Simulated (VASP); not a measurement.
# ScIn3 (R-3m) in VASP: a series of runs

ScIn3 is run at these levels: PBEsol; tasks: single point.

Everything below comes from runs of VASP 6.6.1. Logs are shortened: lines on timing, memory, paths and dates and some standing lists are left out, and cuts for length are marked.

## 1. The cell of the first run

It takes space group R-3m (No. 166, trigonal). Conventional cell: a = 6.370 Å, b = 6.370 Å, c = 7.570 Å, α = 90.00°, β = 90.00°, γ = 120.00°. Sc (site symmetry -3m) has 12 In at 3.12 to 3.19 Å within 4.1 Å. In (site symmetry 2/m) has 4 Sc at 3.12 to 3.19 Å and 8 In at 3.12 to 3.19 Å within 4.1 Å.

## 2. Single point, PBEsol (equal xy, yz and zx shear strains of -2 %)

File INCAR:

```
SYSTEM = ScIn3
PREC = Accurate ; ENCUT = 520
EDIFF = 1E-6 ; ISMEAR = -1
SIGMA = 0.08 ; LREAL = .False.
LASPH = .True. ; NELM = 100
ALGO = Normal ; ISIF = 2
LWAVE = .False. ; LCHARG = .True.
GGA = PS ; LELF = .True.
LVHAR = .True. ; NBANDS = 33
```

File KPOINTS:

```
Automatic mesh
0
Gamma
  8 8 8
  0 0 0
```

File POSCAR:

```
ScIn3
1.0
    4.4600000000     -0.0446000000     -0.0446000000
   -0.0446000000      4.4600000000     -0.0446000000
   -0.0446000000     -0.0446000000      4.4600000000
Sc In
1 3
Direct
    0.0000000000      0.0000000000      0.0000000000
    0.0000000000      0.5000000000      0.5000000000
    0.5000000000      0.0000000000      0.5000000000
    0.5000000000      0.5000000000      0.0000000000
```

Potentials or basis: VASP PAW PBE potentials, release 64 (Sc_sv, In_d).

Started as:

```
$ cat potpaw_PBE.64/Sc_sv/POTCAR potpaw_PBE.64/In_d/POTCAR > POTCAR
$ mpirun -np 1 vasp_std > vasp.out
```

OUTCAR:

```text
SYSTEM = ScIn3
   PREC = Accurate
   ENCUT = 520
   EDIFF = 1E-6
   ISMEAR = -1
   LREAL = .False.
   LASPH = .True.
   NELM = 100
   ISIF = 2
   GGA = PS

 ion  position               nearest neighbor table
   1  0.000  0.000  0.000-   2 3.12   3 3.12   2 3.12   3 3.12   4 3.12   4 3.12   4 3.19   2 3.19
                             3 3.19   4 3.19   3 3.19   2 3.19
   2  0.000  0.500  0.500-   1 3.12   4 3.12   1 3.12   4 3.12   3 3.12   3 3.12   3 3.19   1 3.19
                             3 3.19   4 3.19   4 3.19   1 3.19
   3  0.500  0.000  0.500-   1 3.12   4 3.12   4 3.12   1 3.12   2 3.12   2 3.12   4 3.19   1 3.19
                             1 3.19   2 3.19   4 3.19   2 3.19
   4  0.500  0.500  0.000-   2 3.12   3 3.12   3 3.12   2 3.12   1 3.12   1 3.12   3 3.19   2 3.19
                             1 3.19   2 3.19   3 3.19   1 3.19

  LATTYP: Found a trigonal (rhomboedric) cell.
 ALAT       =     4.4604459777
 COS(alpha) =    -0.0198960208

  Lattice vectors:

 A1 = (   4.4600000000,  -0.0446000000,  -0.0446000000)
 A2 = (  -0.0446000000,   4.4600000000,  -0.0446000000)
 A3 = (  -0.0446000000,  -0.0446000000,   4.4600000000)

Analysis of symmetry for initial positions (statically):
=====================================================================
 Subroutine PRICEL returns:
 Original cell was already a primitive cell.

 Routine SETGRP: Setting up the symmetry group for a
 trigonal (rhombohedral) supercell.

 Subroutine GETGRP returns: Found 12 space group operations
 (whereof 12 operations were pure point group operations)
 out of a pool of 12 trial point group operations.

The static configuration has the point symmetry D_3d.

Analysis of symmetry for dynamics (positions and initial velocities):
=====================================================================
 Subroutine PRICEL returns:
 Original cell was already a primitive cell.

 Routine SETGRP: Setting up the symmetry group for a
 trigonal (rhombohedral) supercell.

 Subroutine GETGRP returns: Found 12 space group operations
 (whereof 12 operations were pure point group operations)
 out of a pool of 12 trial point group operations.

The dynamic configuration has the point symmetry D_3d.

 Subroutine INISYM returns: Found 12 space group operations
 (whereof 12 operations are pure point group operations),
 and found     1 'primitive' translations

----------------------------------------------------------------------------------------

                                     Primitive cell

  volume of cell :      88.6897

  direct lattice vectors                    reciprocal lattice vectors
     4.460000000 -0.044600000 -0.044600000     0.224260552  0.002265258  0.002265258
    -0.044600000  4.460000000 -0.044600000     0.002265258  0.224260552  0.002265258
    -0.044600000 -0.044600000  4.460000000     0.002265258  0.002265258  0.224260552

  length of vectors
     4.460445978  4.460445978  4.460445978     0.224283432  0.224283432  0.224283432

  position of ions in fractional coordinates (direct lattice)
     0.000000000  0.000000000  0.000000000
     0.000000000  0.500000000  0.500000000
     0.500000000  0.000000000  0.500000000
     0.500000000  0.500000000  0.000000000

  ion indices of the primitive-cell ions
   primitive index   ion index
                 1           1
                 2           2
                 3           3
                 4           4

----------------------------------------------------------------------------------------

 KPOINTS: Automatic mesh

Automatic generation of k-mesh.
 Grid dimensions read from file:
 generate k-points for:    8    8    8

 Generating k-lattice:

  Cartesian coordinates                     Fractional coordinates (reciprocal lattice)
     0.028032569  0.000283157  0.000283157     0.125000000  0.000000000  0.000000000
     0.000283157  0.028032569  0.000283157     0.000000000  0.125000000  0.000000000
     0.000283157  0.000283157  0.028032569     0.000000000  0.000000000  0.125000000

  Length of vectors
     0.028035429  0.028035429  0.028035429

  Shift w.r.t. Gamma in fractional coordinates (k-lattice)
     0.000000000  0.000000000  0.000000000

 Subroutine IBZKPT returns following result:
 ===========================================

 Found     65 irreducible k-points:

 Following reciprocal coordinates:
            Coordinates               Weight
  0.000000  0.000000  0.000000      1.000000
  0.125000  0.000000  0.000000      6.000000
  0.250000  0.000000  0.000000      6.000000
  0.375000 -0.000000 -0.000000      6.000000
  0.500000  0.000000  0.000000      3.000000
  0.125000  0.125000  0.000000      6.000000
[... 16 lines left out ...]
  0.250000  0.125000  0.125000      6.000000
  0.375000  0.125000  0.125000      6.000000
 [... further k-points ...]
   k-points           NKPTS =     65   k-points in BZ     NKDIM =     65   number of bands    NBANDS=     33
   number of dos      NEDOS =    301   number of ions     NIONS =      4
   total plane-waves  NPLWV =  46656
   dimension x,y,z NGX =    36 NGY =   36 NGZ =   36
   dimension x,y,z NGXF=    72 NGYF=   72 NGZF=   72
   ions per type =               1   3
   NGX,Y,Z   is equivalent  to a cutoff of  13.42, 13.42, 13.42 a.u.
   NGXF,Y,Z  is equivalent  to a cutoff of  26.84, 26.84, 26.84 a.u.
 SYSTEM =  ScIn3
   PREC   = accura    normal or accurate (medium, high low for compatibility)
   ISTART =      0    job   : 0-new  1-cont  2-samecut
   ICHARG =      2    charge: 1-file 2-atom 10-const
   ISPIN  =      1    spin polarized calculation?
   LNONCOLLINEAR =      F non collinear calculations
   LSORBIT =      F    spin-orbit coupling
   LASPH  =      T    aspherical Exc in radial PAW
   ENCUT  =  520.0 eV  38.22 Ry    6.18 a.u.   8.29  8.29  8.29*2*pi/ulx,y,z
   NELM   =    100;   NELMIN=  2; NELMDL= -5     # of ELM steps
   EDIFF  = 0.1E-05   stopping-criterion for ELM
   LREAL  =      F    real-space projection
   EDIFFG = 0.1E-04   stopping-criterion for IOM
   NSW    =      0    number of steps for IOM
   IBRION =     -1    ionic relax: 0-MD 1-quasi-New 2-CG
   NFREE  =      0    steps in history (QN), initial steepest desc. (CG)
   ISIF   =      2    stress and relaxation
   ISYM   =      2    0-nonsym 1-usesym 2-fastsym
   POTIM  = 0.5000    time-step for ionic-motion
   TEBEG  =    0.0;   TEEND  =   0.0 temperature during run
   PSTRESS=    0.0 pullay stress
   NELECT =      50.0000    total number of electrons
   NUPDOWN=      -1.0000    fix difference up-down
   EMIN   =  10.00;   EMAX   =-10.00  energy-range for DOS
   EFERMI =   0.00;   METHOD = LEGACY
   ISMEAR =    -1;   SIGMA  =   0.08  broadening in eV -4-tet -1-fermi 0-gaus
   EFERMI_NEDOS =   21; number of points for ismear=-14 and -15
   IALGO  =     38    algorithm
   IMIX   =      4    mixing-type and parameters
     AMIX     =   0.40;   BMIX     =  1.00
     AMIX_MAG =   1.60;   BMIX_MAG =  1.00
  volume/ion in A,a.u.               =      22.17       149.63
  Fermi-wavevector in a.u.,A,eV,Ry     =   1.352406  2.555676 24.885076  1.829002
  Thomas-Fermi vector in A             =   2.479747
   LORBIT       =      0    0 simple, 1 ext, 2 COOP (PROOUT), +10 PAW based schemes
   GGA     = PS    functional components
   LHFCALC =     F    Hartree Fock is set to
   AEXX    =    0.0000 exact exchange contribution
   IVDW    =     0    specifies the selected vdW correction
   LEPSILON=     F    determine dielectric tensor
   LRPA    =     F    only Hartree local field effects (RPA)
 non-spin polarized calculation
  energy-cutoff  :      520.00
  volume of cell :       88.69
 maximum number of plane-waves:      2421
 NGX is ok and might be reduce to    36
   NGX = 17   NGY = 17   NGZ = 17

 number of electron      50.0000019 magnetization

 Free energy of the ion-electron system (eV)
  ---------------------------------------------------
  ext. energy  EPLUGINS =         0.00000000
  ---------------------------------------------------
  free energy    TOTEN  =       -17.05482598 eV

  energy without entropy =      -17.01729716  energy(sigma->0) =      -17.03606157

 E-fermi :   8.1992     XC(G=0): -11.0193

 val. band max:        8.1433654702   @ k =   0.3750  -0.0000  -0.0000
 cond. band min:       8.2100737949   @ k =  -0.2500   0.5000   0.2500
 fundamental gap:      0.0667083247
 Fermi energy:         8.1992499196

 k-point     1 :       0.0000    0.0000    0.0000
  band No.  band energies     occupation
      1     -41.4479      2.00000
      2     -20.1994      2.00000
      3     -20.1994      2.00000
      4     -20.1737      2.00000
      5      -6.8022      2.00000
      6      -6.7826      2.00000
[... 25 lines left out ...]
     32      12.3779      0.00000
     33      12.8243      0.00000

 k-point     2 :       0.1250    0.0000    0.0000
  band No.  band energies     occupation
      1     -41.4479      2.00000
      2     -20.2005      2.00000
      3     -20.1995      2.00000
      4     -20.1743      2.00000
      5      -6.7817      2.00000
      6      -6.7716      2.00000
[... 25 lines left out ...]
     32      12.5773      0.00000
     33      12.8257      0.00000

 k-point     3 :       0.2500    0.0000    0.0000
  band No.  band energies     occupation
      1     -41.4477      2.00000
      2     -20.2035      2.00000
      3     -20.1996      2.00000
      4     -20.1756      2.00000
      5      -6.7565      2.00000
      6      -6.7207      2.00000
[... 25 lines left out ...]
     32      12.3689      0.00000
     33      12.7491      0.00000

 k-point     4 :       0.3750   -0.0000   -0.0000
  band No.  band energies     occupation
      1     -41.4476      2.00000
      2     -20.2066      2.00000
      3     -20.1998      2.00000
      4     -20.1766      2.00000
      5      -6.7399      2.00000
      6      -6.6479      2.00000
[... 25 lines left out ...]
     32      11.6259      0.00000
     33      11.9519      0.00000

 k-point     5 :       0.5000    0.0000    0.0000
  band No.  band energies     occupation
      1     -41.4476      2.00000
      2     -20.2079      2.00000
      3     -20.1998      2.00000
      4     -20.1770      2.00000
      5      -6.7329      2.00000
      6      -6.6094      2.00000
[... 604 lines left out ...]
 k-point    22 :       0.1250    0.1250    0.1250
  band No.  band energies     occupation
      1     -41.4478      2.00000
      2     -20.2009      2.00000
      3     -20.2009      2.00000
      4     -20.1761      2.00000
      5      -6.7388      2.00000
      6      -6.7145      2.00000
[... 25 lines left out ...]
     32      12.8935      0.00000
     33      12.8939      0.00000

 k-point    23 :       0.2500    0.1250    0.1250
  band No.  band energies     occupation
      1     -41.4476      2.00000
      2     -20.2034      2.00000
      3     -20.2010      2.00000
      4     -20.1775      2.00000
      5      -6.7100      2.00000
      6      -6.6843      2.00000
[... 25 lines left out ...]
     32      12.4573      0.00000
     33      12.8991      0.00000

 k-point    24 :       0.3750    0.1250    0.1250
  band No.  band energies     occupation
      1     -41.4475      2.00000
      2     -20.2064      2.00000
      3     -20.2010      2.00000
      4     -20.1782      2.00000
      5      -6.6934      2.00000
      6      -6.6206      2.00000
[... 25 lines left out ...]
     32      12.1904      0.00000
     33      13.0605      0.00000

 [... further k-points ...]
[... 5 lines left out ...]
  --------------------------------------------------------------------------------------
  -------------------------------------------------------------------------------------
  Total       -0.1167194     -0.1167194     -0.1167194      0.3252081      0.3252081      0.3252081
  in kB       -2.1085322     -2.1085322     -2.1085322      5.8748735      5.8748735      5.8748735
  external PRESSURE =      -2.1085322 kB  Pullay stress =       0.0000000 kB

 VOLUME and BASIS-vectors are now :
 -----------------------------------------------------------------------------
  energy-cutoff  :      520.00
  volume of cell :       88.69
      direct lattice vectors                 reciprocal lattice vectors
     4.460000000 -0.044600000 -0.044600000     0.224260552  0.002265258  0.002265258
    -0.044600000  4.460000000 -0.044600000     0.002265258  0.224260552  0.002265258
    -0.044600000 -0.044600000  4.460000000     0.002265258  0.002265258  0.224260552

 POSITION                                       TOTAL-FORCE (eV/Angst)
 -----------------------------------------------------------------------------------
      0.00000      0.00000      0.00000        -0.000000      0.000000      0.000000
     -0.04460      2.20770      2.20770        -0.000000      0.000000     -0.000000
      2.20770     -0.04460      2.20770        -0.000000     -0.000000     -0.000000
      2.20770      2.20770     -0.04460         0.000000     -0.000000      0.000000
 -----------------------------------------------------------------------------------
    total drift:                                0.000000      0.000000      0.000000

  FREE ENERGIE OF THE ION-ELECTRON SYSTEM (eV)
  ---------------------------------------------------
  free  energy   TOTEN  =       -17.0548259815 eV

  energy  without entropy=      -17.0172971564  energy(sigma->0) =      -17.03606157
```

It took 4.9 min on 1 thread of Intel Xeon 8259CL, shared host; peak memory 0.31 GiB.

Results:

```
Free energy            : -17.0548 eV
Pressure               : -0.2 GPa
Band gap on the k mesh : zero (bands 25 and 26 overlap by 3.15 eV)
```

Stress tensor (GPa, compression positive):
```
-0.21  0.59  0.59
 0.59 -0.21  0.59
 0.59  0.59 -0.21
```

Levels at points of the mesh, in eV from the Fermi level:
```csv
k point,band 23,band 24,band 25,band 26,band 27,band 28
"(0.00, 0.00, 0.00)",-2.02,-2.02,-1.89,1.37,1.37,1.37
"(0.50, 0.00, 0.00)",-1.40,-1.01,-0.92,1.22,1.23,1.29
"(0.50, 0.50, 0.00)",-4.08,-0.42,-0.34,1.13,1.57,1.63
"(0.50, 0.50, 0.50)",-4.18,-3.07,-3.07,-2.86,1.34,1.87
```

Caveat: the cell differs from its parent crystal (equal xy, yz and zx shear strains of -2 %); the PAW data sets were made with another functional, which shifts forces and pressure a little; spin-orbit coupling is left out, which moves the levels of the heavy elements.

(Part 1 of 2 ends here.)

The gap in the log of VASP goes by the Fermi energy; the results here count the filled bands.